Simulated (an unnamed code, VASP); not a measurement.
# ZnS: VASP beside the unnamed code

Wanted: the spread between two codes on one cell, functional and k mesh. The cell is taken from a series of runs on this material, whose earlier steps may have relaxed, scaled, displaced or heated it; both programs get it as it stands.

Program: the unnamed code. Level of theory: plane waves, with VASP 6.6.1 beside it; PBE. Results are calculated unless marked as measured.

## Step 1: The structure

It takes space group Imm2 (No. 44, orthorhombic). Conventional cell: a = 3.695 Å, b = 3.848 Å, c = 5.568 Å, α = 90.00°, β = 90.00°, γ = 90.00°. S has 4 Zn at 2.34 to 2.35 Å nearest. Nearest to Zn lie 4 S at 2.34 to 2.35 Å. Farther neighbours and most contacts between anions are not listed.

As a file:

```cif
data_structure
_symmetry_space_group_name_H-M 'Imm2'
_symmetry_Int_Tables_number 44
_cell_length_a 3.6953
_cell_length_b 3.8476
_cell_length_c 5.5683
_cell_angle_alpha 90.000
_cell_angle_beta 90.000
_cell_angle_gamma 90.000
_cell_volume 79.17
loop_
_atom_site_label
_atom_site_type_symbol
_atom_site_symmetry_multiplicity
_atom_site_Wyckoff_symbol
_atom_site_fract_x
_atom_site_fract_y
_atom_site_fract_z
_atom_site_occupancy
S1 S 2 a 0.50000 0.50000 0.49646 1
Zn1 Zn 2 b 0.50000 0.00000 0.25354 1
```

## Step 2: VASP: zone-centre phonons, PBE, pair 1

Second derivatives magnify differences that forces hide, and they need a tight electronic threshold.

Lines of VASP's logs that name or quote its potential files are left out.

INCAR

```
SYSTEM = ZnS
PREC = Accurate
ENCUT = 500
EDIFF = 1E-08
NELM = 120
ISMEAR = 0
SIGMA = 0.01
LREAL = .FALSE.
ALGO = Normal
GGA = PE
NBANDS = 15
LORBIT = 11
LWAVE = .FALSE.
LCHARG = .FALSE.
ISIF = 2
IBRION = 8
LASPH = .TRUE.
GGA_COMPAT = .FALSE.
EFERMI = MIDGAP
KPAR = 2
```

POSCAR

```
ZnS
1.0
   -0.0538600700      2.6668176911      2.7841446259
    2.6668176911     -0.0538600700      2.7841446259
    2.6129576210      2.6129576210      0.0000000000
S Zn
1 1
Direct
    0.0035369220      0.0035369220      0.9964630780
    0.7464630780      0.7464630780      0.7535369220
```

KPOINTS

```
Automatic mesh
0
Gamma
12 12 12
0 0 0
```

Potentials, in the order of the species: S and Zn (PBE family, release 64).

Started as:

```console
mpirun -np 2 vasp_std
```

Numbers of over 12 decimals in the logs are rounded to 6 here.

Log:

```text
[banner, memory and clock lines left out]
running    2 mpi-ranks, on    1 nodes
 distrk:  each k-point on    1 cores,    2 groups
 distr:  one band on    1 cores,    1 groups

 POSCAR found type information on POSCAR S Zn
 POSCAR found :  2 types and       2 ions
 LDA part: xc-table for (Slater+PW92), standard interpolation
 POSCAR, INCAR and KPOINTS ok, starting setup
 FFT: planning ... GRIDC
 FFT: planning ... GRID_SOFT
 FFT: planning ... GRID
 WAVECAR not read
 entering main loop
       N       E                     dE             d eps       ncg     rms          rms(c)
DAV:   1     0.809497709984E+02    0.80950E+02   -0.84586E+03  8408   0.138E+03
DAV:   2    -0.195292417801E+01   -0.82903E+02   -0.77560E+02  9338   0.260E+02
DAV:   3    -0.720721092557E+01   -0.52543E+01   -0.52261E+01 10542   0.625E+01
DAV:   4    -0.726261190036E+01   -0.55401E-01   -0.55382E-01 10227   0.675E+00
DAV:   5    -0.726325126237E+01   -0.63936E-03   -0.63935E-03 10752   0.697E-01    0.681E+00
DAV:   6    -0.685225967676E+01    0.41099E+00   -0.79246E-01 12836   0.319E+01    0.531E+00
DAV:   7    -0.683270648420E+01    0.19553E-01   -0.27064E-01  9751   0.484E+00    0.273E+00
DAV:   8    -0.683200973318E+01    0.69675E-03   -0.53998E-03 10463   0.839E-01    0.736E-01
DAV:   9    -0.683226524930E+01   -0.25552E-03   -0.12514E-03 10248   0.294E-01    0.956E-02
DAV:  10    -0.683242837149E+01   -0.16312E-03   -0.19400E-04  9906   0.130E-01    0.461E-02
DAV:  11    -0.683242598278E+01    0.23887E-05   -0.29509E-05 10598   0.761E-02    0.747E-03
DAV:  12    -0.683242670669E+01   -0.72392E-06   -0.35894E-06 11599   0.230E-02    0.355E-03
DAV:  13    -0.683242677032E+01   -0.63622E-07   -0.67227E-07  9843   0.945E-03    0.220E-03
DAV:  14    -0.683242676261E+01    0.77041E-08   -0.88957E-08 10731   0.277E-03
   1 F= -.68324268E+01 E0= -.68324268E+01  d E =0.000000E+00
 Linear response reoptimize wavefunctions to high precision
DAV:   1    -0.683242677192E+01   -0.93116E-08   -0.55988E-09 10423   0.163E-03
DAV:   2    -0.683242677198E+01   -0.60481E-10   -0.48825E-10  6664   0.196E-04
 Linear response DOF=           4
 Linear response progress:
  Degree of freedom:   1/  4
       N       E                     dE             d eps       ncg     rms          rms(c)
RMM:   1    -0.107124521591E+00   -0.10712E+00    0.46939E-02 65722   0.221E+00
RMM:   2    -0.104593052563E+00    0.25315E-02   -0.47401E-03 41645   0.643E-01    0.160E-01
RMM:   3    -0.105063970953E+00   -0.47092E-03   -0.28879E-04 45299   0.137E-01    0.801E-02
RMM:   4    -0.105570725829E+00   -0.50675E-03   -0.48839E-05 46146   0.497E-02    0.161E-02
RMM:   5    -0.105620487680E+00   -0.49762E-04   -0.31497E-06 47867   0.134E-02    0.958E-03
RMM:   6    -0.105607811614E+00    0.12676E-04   -0.30378E-07 46861   0.390E-03    0.490E-03
RMM:   7    -0.105611525735E+00   -0.37141E-05   -0.12628E-07 45995   0.147E-03    0.426E-04
RMM:   8    -0.105611120888E+00    0.40485E-06    0.60333E-09 48994   0.377E-04    0.674E-05
RMM:   9    -0.105610486723E+00    0.63417E-06    0.22047E-09 46525   0.147E-04    0.510E-05
RMM:  10    -0.105610775138E+00   -0.28842E-06   -0.22606E-10 48992   0.469E-05    0.112E-05
RMM:  11    -0.105610851769E+00   -0.76631E-07    0.47134E-09 49185   0.197E-05    0.874E-06
RMM:  12    -0.105610843984E+00    0.77845E-08    0.12251E-08 44890   0.567E-06    0.679E-07
 first order change of Fermi-energy   0.15737E-03
 force on displaced ion       1 direction 1 :  -5.616  -0.102   0.001
 Linear response progress:
  Degree of freedom:   2/  4
       N       E                     dE             d eps       ncg     rms          rms(c)
RMM:   1    -0.107067893575E+00   -0.10707E+00    0.56132E-02 20850   0.223E+00
RMM:   2    -0.104983206202E+00    0.20847E-02   -0.46828E-03 13631   0.628E-01    0.168E-01
RMM:   3    -0.105473655307E+00   -0.49045E-03   -0.29582E-04 14501   0.135E-01    0.837E-02
RMM:   4    -0.105997194017E+00   -0.52354E-03   -0.56216E-05 14808   0.519E-02    0.169E-02
RMM:   5    -0.106040783142E+00   -0.43589E-04   -0.36265E-06 15157   0.147E-02    0.965E-03
RMM:   6    -0.106027833281E+00    0.12950E-04   -0.26622E-07 15055   0.390E-03    0.543E-03
RMM:   7    -0.106032234556E+00   -0.44013E-05   -0.84195E-08 14237   0.166E-03    0.334E-04
RMM:   8    -0.106031470337E+00    0.76422E-06    0.16324E-08 15617   0.396E-04    0.833E-05
RMM:   9    -0.106030929325E+00    0.54101E-06   -0.10024E-09 14853   0.135E-04    0.572E-05
RMM:  10    -0.106031172274E+00   -0.24295E-06    0.21828E-10 15164   0.563E-05    0.198E-05
RMM:  11    -0.106031164904E+00    0.73704E-08    0.13369E-09 15566   0.177E-05    0.850E-06
 first order change of Fermi-energy   0.25799E+00
 force on displaced ion       1 direction 3 :  -0.000  -0.000  -5.889
 Linear response progress:
  Degree of freedom:   3/  4
       N       E                     dE             d eps       ncg     rms          rms(c)
RMM:   1    -0.211412655802E+00   -0.21141E+00   -0.83505E-03 36627   0.207E+00
RMM:   2    -0.209577776064E+00    0.18349E-02   -0.27581E-03 41752   0.420E-01    0.110E-01
RMM:   3    -0.209299523078E+00    0.27825E-03   -0.55100E-05 49507   0.617E-02    0.652E-02
RMM:   4    -0.208903232029E+00    0.39629E-03   -0.13229E-05 48517   0.290E-02    0.278E-03
RMM:   5    -0.208892049847E+00    0.11182E-04   -0.27490E-07 51377   0.395E-03    0.161E-03
RMM:   6    -0.208891758554E+00    0.29129E-06   -0.15547E-07 49234   0.242E-03    0.354E-04
RMM:   7    -0.208891601881E+00    0.15667E-06   -0.56771E-09 52234   0.372E-04    0.112E-04
RMM:   8    -0.208891117238E+00    0.48464E-06   -0.58023E-09 50101   0.254E-04    0.358E-05
RMM:   9    -0.208891014140E+00    0.10310E-06   -0.64839E-10 52509   0.673E-05    0.796E-06
RMM:  10    -0.208891056205E+00   -0.42065E-07   -0.26101E-09 52510   0.174E-05    0.383E-06
RMM:  11    -0.208891077177E+00   -0.20972E-07   -0.91614E-10 50576   0.945E-06    0.754E-07
RMM:  12    -0.208891076068E+00    0.11096E-08   -0.66579E-10 36799   0.328E-06    0.346E-07
 first order change of Fermi-energy  -0.27141E-04
 force on displaced ion       2 direction 1 :  -5.619  -0.126   0.000
 Linear response progress:
  Degree of freedom:   4/  4
       N       E                     dE             d eps       ncg     rms          rms(c)
RMM:   1    -0.211532521371E+00   -0.21153E+00   -0.77628E-03 11878   0.206E+00
RMM:   2    -0.209854791858E+00    0.16777E-02   -0.27798E-03 13455   0.417E-01    0.117E-01
RMM:   3    -0.209577600387E+00    0.27719E-03   -0.54185E-05 15835   0.619E-02    0.686E-02
RMM:   4    -0.209192496637E+00    0.38510E-03   -0.12543E-05 15442   0.284E-02    0.354E-03
RMM:   5    -0.209176864065E+00    0.15633E-04   -0.30688E-07 16447   0.429E-03    0.163E-03
RMM:   6    -0.209176863762E+00    0.30246E-09   -0.10100E-07 15830   0.211E-03    0.410E-04
RMM:   7    -0.209176805518E+00    0.58245E-07   -0.50660E-09 16542   0.511E-04    0.165E-04
RMM:   8    -0.209176486730E+00    0.31879E-06   -0.28761E-09 15920   0.337E-04    0.502E-05
RMM:   9    -0.209176290995E+00    0.19574E-06    0.48568E-10 16568   0.805E-05    0.106E-05
RMM:  10    -0.209176315574E+00   -0.24579E-07   -0.49345E-11 16870   0.190E-05    0.378E-06
RMM:  11    -0.209176336503E+00   -0.20930E-07   -0.25876E-11 16295   0.102E-05    0.923E-07
RMM:  12    -0.209176337682E+00   -0.11789E-08   -0.40315E-11 11623   0.306E-06    0.418E-07
 first order change of Fermi-energy  -0.25736E+00
 force on displaced ion       2 direction 3 :  -0.000  -0.000  -5.881
 Linear response finished
```

Hardware: 2 MPI ranks of AMD EPYC 7R13 (Zen 3), shared host.

OUTCAR, selected parts (step 2):

```text
ion  position               nearest neighbor table
   1  0.004  0.004  0.996-   2 2.34   2 2.34   2 2.35   2 2.35
   2  0.746  0.746  0.754-   1 2.34   1 2.34   1 2.35   1 2.35

  LATTYP: Found a body centered orthorhombic cell.
 ALAT       =     3.6952801055
 B/A-ratio  =     1.0412253682
 C/A-ratio  =     1.5068652694

 Subroutine GETGRP returns: Found  4 space group operations
 (whereof  4 operations were pure point group operations)

The static configuration has the point symmetry C_2v.

 Found    280 irreducible k-points:

   k-points           NKPTS =    280   k-points in BZ     NKDIM =    280   number of bands    NBANDS=     15

   dimension x,y,z NGX =    28 NGY =   28 NGZ =   28
   dimension x,y,z NGXF=    56 NGYF=   56 NGZF=   56

   ENCUT  =  500.0 eV  36.75 Ry    6.06 a.u.   7.03  7.03  6.74*2*pi/ulx,y,z

   NELECT =      18.0000    total number of electrons

 k-points in reciprocal lattice and weights: Automatic mesh
   0.00000000  0.00000000  0.00000000       0.001
   0.08333333  0.00000000  0.00000000       0.002
   0.16666667 -0.00000000  0.00000000       0.002
   0.25000000  0.00000000  0.00000000       0.002
   0.33333333  0.00000000  0.00000000       0.002
   0.41666667  0.00000000  0.00000000       0.002
   0.50000000  0.00000000  0.00000000       0.001
   0.08333333  0.08333333  0.00000000       0.001
   0.16666667  0.08333333  0.00000000       0.002
[...]
0.25000000  0.25000000  0.50000000       0.001
  -0.25000000  0.25000000  0.50000000       0.001

 average (electrostatic) potential at core
       1 -88.5949       2 -36.2824

  Total        0.5135830      0.5135830      0.0416781      0.4747629      0.0000000      0.0000000
  in kB       20.7869107     20.7869107      1.6868899     19.2156947      0.0000000      0.0000000
  external PRESSURE =      14.4202371 kB  Pullay stress =       0.0000000 kB

  energy-cutoff  :      500.00
  volume of cell :       39.59
      direct lattice vectors                 reciprocal lattice vectors
    -0.053860070  2.666817691  2.784144626    -0.183777736  0.183777736  0.179588372
     2.666817691 -0.053860070  2.784144626     0.183777736 -0.183777736  0.179588372
     2.612957621  2.612957621  0.000000000     0.191354041  0.191354041 -0.179588372

 POSITION                                       TOTAL-FORCE (eV/Angst)
 -----------------------------------------------------------------------------------
      2.61296      2.61296      0.01969         0.000000      0.000000      0.001260
      3.91944      3.91944      4.15652        -0.000000     -0.000000     -0.001260
 -----------------------------------------------------------------------------------
    total drift:                               -0.000002     -0.000002     -0.000154

 Eigenvectors and eigenvalues of the dynamical matrix
 ----------------------------------------------------

   1 f  =    8.177056 THz    51.377960 2PiTHz  272.757237 cm-1    33.817572 meV
             X         Y         Z           dx          dy          dz
      2.612958  2.612958  0.019695     0.000000    0.000000    0.819304
      3.919436  3.919436  4.156522    -0.000000   -0.000000   -0.573359

   2 f  =    8.065624 THz    50.677809 2PiTHz  269.040250 cm-1    33.356725 meV
             X         Y         Z           dx          dy          dz
      2.612958  2.612958  0.019695     0.578769    0.578769   -0.000000
      3.919436  3.919436  4.156522    -0.406235   -0.406235    0.000000

   3 f  =    7.909555 THz    49.697199 2PiTHz  263.834353 cm-1    32.711276 meV
             X         Y         Z           dx          dy          dz
      2.612958  2.612958  0.019695     0.579576   -0.579576    0.000000
      3.919436  3.919436  4.156522    -0.405082    0.405082   -0.000000

   4 f/i=    0.002523 THz     0.015852 2PiTHz    0.084156 cm-1     0.010434 meV
             X         Y         Z           dx          dy          dz
      2.612958  2.612958  0.019695    -0.000000    0.000000   -0.573359
      3.919436  3.919436  4.156522    -0.000000    0.000000   -0.819304

   5 f/i=    0.007143 THz     0.044880 2PiTHz    0.238260 cm-1     0.029540 meV
             X         Y         Z           dx          dy          dz
      2.612958  2.612958  0.019695    -0.405082    0.405082    0.000000
      3.919436  3.919436  4.156522    -0.579576    0.579576    0.000000

   6 f/i=    0.008773 THz     0.055124 2PiTHz    0.292643 cm-1     0.036283 meV
             X         Y         Z           dx          dy          dz
      2.612958  2.612958  0.019695     0.406235    0.406235    0.000000
      3.919436  3.919436  4.156522     0.578769    0.578769    0.000000

 ELASTIC MODULI CONTR FROM IONIC RELAXATION (kBar)
 Direction    XX          YY          ZZ          XY          YZ          ZX
 --------------------------------------------------------------------------------
 XX          -2.4897     -2.4897     -3.4171    -23.2911     -0.0000     -0.0000
 YY          -2.4897     -2.4897     -3.4171    -23.2911     -0.0000     -0.0000
 ZZ          -3.4171     -3.4171     -4.6899    -31.9665     -0.0000     -0.0000
 XY         -23.2911    -23.2911    -31.9665   -217.8848     -0.0000     -0.0000
 YZ          -0.0000     -0.0000     -0.0000     -0.0000   -204.3545    -25.4930
 ZX          -0.0000     -0.0000     -0.0000     -0.0000    -25.4930   -198.7781
 --------------------------------------------------------------------------------
```

The gap is read on the k-mesh alone, so it is an upper bound where the band edges lie off the mesh. Energies printed during the response cycles are not total energies of the cell.

## Step 3: unnamed code: zone-centre phonons, PBE, pair 1

The unnamed code runs on its PAW soft_1 files.

The same cell, functional and mesh now go to the unnamed code, which takes its cutoff from its data sets.

input.yaml

```yaml
crystal:
  lattice:
    - [-0.05386007, 2.6668176911, 2.7841446259]
    - [2.6668176911, -0.05386007, 2.7841446259]
    - [2.612957621, 2.612957621, 0.0]
  atoms:
    - { symbol: S, position: [0.003536922, 0.003536922, -0.003536922] }
    - { symbol: Zn, position: [0.746463078, 0.746463078, 0.753536922] }
kpoints:
  mp_grid: { grid: [12, 12, 12] }
hamiltonian:
  xc: pbe
  pseudopotentials: { kind: paw, paw: { folder: soft_1 } }
scf:
  occupations: { method: fixed }
output:
  eigenvalues: true
phonons:
  method: dfpt
```

Started as:

```console
dft run input.yaml --threads 4 --pin off --max-ram 10240MiB --backend cpu --events-out ev --progress --plain --runs-dir out
```

Log:

```text
zone centre: on kpoints.mp_grid the ground state, and the responses unless they are solved on pairs of k-points, stand on 476 of the mesh's 1728 k-points, reduced under 2 symmetry operations, with k and −k counted as one. Each operation leaves every solved displacement unchanged or reverses it
Engine: dft, x86_64-unknown-linux-gnu
Pseudopotentials: kind: paw
Pseudopotential: S, paw, valence charge 6, recommended cutoff 420 eV (normal), soft_1/S.paw
Pseudopotential: Zn, paw, valence charge 12, recommended cutoff 420 eV (normal), soft_1/Zn.paw
Functional definition: PBE
  parameter kappa = 0.804
  parameter beta = 0.066725
  exchange = pbe_x(kappa = kappa, mu = beta*pi^2/3)
  correlation = pbe_c(beta = beta)
Crystal: 2 atoms, lattice volume = 39.585 Å³
Basis set: ecut = 420 eV, 785 PW (Γ), exchange–correlation on 54×54×54 points (8 copies of the dense FFT grid, shifted against one another)
Bands: 13, of which v1, the nominal top of the filled ones, is band 9 counted from 1 (8 counted from 0)
Symmetry: 4 space group operations
k-points: 476 of 1728 (irreducible under 2 space group operations, time reversal used)
Non-local potential: S, projectors of the file, l = 0: 2, l = 1: 2, l = 2: 1
Non-local potential: Zn, projectors of the file, l = 0: 2, l = 1: 2, l = 2: 3, l = 3: 1
PAW form: soft (Blöchl's): semilocal exchange-correlation on the pseudo side does not see the compensation charge
PAW one-centre angular grid: S, 110 points (default); XC on 64 Gauss nodes
PAW one-centre angular grid: Zn, 590 points (default); XC on 64 Gauss nodes
Initial density: superposition of atomic densities (chi_scale 0.1, normalization cell, long waves kept (reshape's long-wave potential 0.00 eV rms))
Initial wavefunctions: pseudopotential atomic-orbital guess
Functional: x = pbe(κ = 0.804, μ = 0.219515), c = pbe(β = 0.066725)
SCF iter   1: F=—  HF=-4222.811875 eV  |F-HF|=—  |Δ(HF+E_count)|=         —  Δρ=4.13e-2  dr2=4.13e-1  ethr=3.10e-3  ⟨swp⟩=5.1  Hψ=37022  notcnv=0  defer=930
preconditioner: auto → none  [insulator: Δε(μ)=2.105 eV  Ē_g=12.528 eV  n_scr=14 (ndim 8)  ℏωp=25.0 eV  f_vac=0.000  ε∞_Penn≈5.0]
SCF iter   2: F=—  HF=-4222.727992 eV  |F-HF|=—  |Δ(HF+E_count)|=   8.39e-2  Δρ=1.44e-2  dr2=4.55e-2  ethr=2.30e-3  ⟨swp⟩=2.0  Hψ=14753  notcnv=0  defer=934
SCF iter   3: F=—  HF=-4222.720329 eV  |F-HF|=—  |Δ(HF+E_count)|=   7.66e-3  Δρ=1.04e-2  dr2=2.10e-2  ethr=2.53e-4  ⟨swp⟩=2.0  Hψ=10948  notcnv=0  defer=952
SCF iter   4: F=—  HF=-4222.716915 eV  |F-HF|=—  |Δ(HF+E_count)|=   3.41e-3  Δρ=2.46e-3  dr2=1.73e-3  ethr=1.17e-4  ⟨swp⟩=2.0  Hψ=14756  notcnv=0  defer=952
SCF iter   5: F=—  HF=-4222.716846 eV  |F-HF|=—  |Δ(HF+E_count)|=   6.90e-5  Δρ=6.31e-4  dr2=8.92e-5  ethr=9.62e-6  ⟨swp⟩=2.2  Hψ=10401  notcnv=0  defer=952
SCF iter   6: F=—  HF=-4222.716884 eV  |F-HF|=—  |Δ(HF+E_count)|=   3.81e-5  Δρ=1.03e-4  dr2=2.02e-6  ethr=4.96e-7  ⟨swp⟩=2.7  Hψ=10917  notcnv=0  defer=540
SCF iter   7: F=—  HF=-4222.716884 eV  |F-HF|=—  |Δ(HF+E_count)|=   4.53e-8  Δρ=1.16e-5  dr2=5.11e-8  ethr=1.12e-8  ⟨swp⟩=2.0  Hψ=9818  notcnv=0
SCF iter   8: F=—  HF=-4222.716884 eV  |F-HF|=—  |Δ(HF+E_count)|=   2.67e-9  Δρ=3.35e-6  dr2=3.28e-9  ethr=2.84e-10  ⟨swp⟩=2.1  Hψ=10230  notcnv=0
SCF iter   9: F=-4222.716884 eV  HF=-4222.716884 eV  |F-HF|=2.09e-11  |Δ(HF+E_count)|=  5.18e-10  Δρ=2.85e-7  dr2=2.57e-11  ethr=1.00e-12  ⟨swp⟩=8.2  Hψ=51766  notcnv=0
SCF 1 converged in 9 iterations: F = -4222.716884 eV  dr2 = 2.57e-11
  greatest PAW one-centre occupation: 0.983 electrons in one spin orbital (limit 2), on the Zn atom at site 1 (counted from 0), in its partial waves of l = 2
DFPT response loops at Γ: preconditioner auto → none (the input reference at scf.mixing.eps_inf says where Resta's filter doesn't serve); β = 0.50; Broyden in place of MSR1
SCF converged after 9 iterations
Free energy (F): -4222.716884 eV
Harris-Foulkes:  -4222.716884 eV  (|F-HF|=2.09e-11)
Internal energy: -4222.716884 eV  (E = F + TS)
E sigma→0 (E₀):  -4222.716884 eV
Fermi energy:    5.898412 eV
--- Per-component energies (eV) ---
  E_band       = 4.253343
  E_kinetic    = 253.136069
  E_local      = -2268.890154  (includes V_loc(G=0)·N_el)
  E_nonlocal   = 854.785709
  E_hartree    = 864.459318
  E_xc         = -167.330246
  E_vxc        = -133.699497  (∫ρ·V_xc dr)
  E_paw        = -2506.491671  (= ΣΔE_a)
  E_vpaw       = -429.997052  (= ΣTr[D̂ρ^β])
  E_aug_tail   = -0.000253  (compensation charges beyond the density's cutoff)
  E_ewald      = -1252.385656
  E_smearing   = -0.000000  (= −TS)
  E_closure    = -0.000000  (closes the sum)
  Σ components = -4222.716884   (vs F -4222.716884, Δ=0.00e0)
--- Band table (eV; the first three rows and the last of 476) ---
  k-point 0: bands = [... 5 lower, -0.0965, 5.6054, 5.6689, 5.8984, 7.7846, 11.8477, 12.1377, 12.4027]
  k-point 1: bands = [... 5 lower, -0.0987, 5.1840, 5.6036, 5.6617, 8.2363, 11.9842, 12.1614, 12.3804]
  k-point 2: bands = [... 5 lower, -0.1031, 4.1261, 5.4359, 5.4417, 8.8462, 12.1324, 12.3165, 12.6298]
  k-point 475: bands = [... 5 lower, 0.0657, 1.0150, 3.4659, 3.8968, 9.1621, 10.2055, 16.3237, 17.6843]
--- Phonons (Γ-DFPT): 4 representative perturbations + reference, on 476 of 1728 k-points (Σ response iterations 12) ---
  k mesh reduced under 2 symmetry operations, with k and −k counted as one. Each operation leaves every solved displacement unchanged or reverses it
  ASR residual: 1.087e-4 → 0.000e0 eV/Å²; symmetrization residual: 4.385e-6 eV/Å²
  ASR residual per site (eV/Å²): 2.34e-6 1.09e-4
  Γ frequencies (cm⁻¹): 0.00 0.00 0.00 262.97 267.99 271.91
  non-analytic LO–TO correction: not included (Born effective charges unavailable; polar crystals: no LO–TO splitting at Γ)
```

Elapsed: 31 s, on 4 threads of Intel Xeon Platinum 8259CL at 2.50GHz (Skylake/Cascade Lake), shared host; peak memory 1 GiB.

Reading the cycles: dr2 is the Hartree energy of the density residual (eV), the measure of convergence; HF is the Harris–Foulkes estimate of the energy, which meets the free energy F at convergence.

(Continued in part 2 of 2.)

[Lines on the potential files, build, host, timing and source positions are cut from VASP's logs without a mark.]

[Logs are printed without paths, hosts, clocks, repeated set-up lines and the standing remarks that a program may print on its own settings, such as how far it seeks lower states.]

[Hosts, paths, dates, database ids (printed as entryN), source tags and the programs' standing remarks are cut or masked in the printed files.]

[VASP runs that did not converge can be left out without a line of their own.]
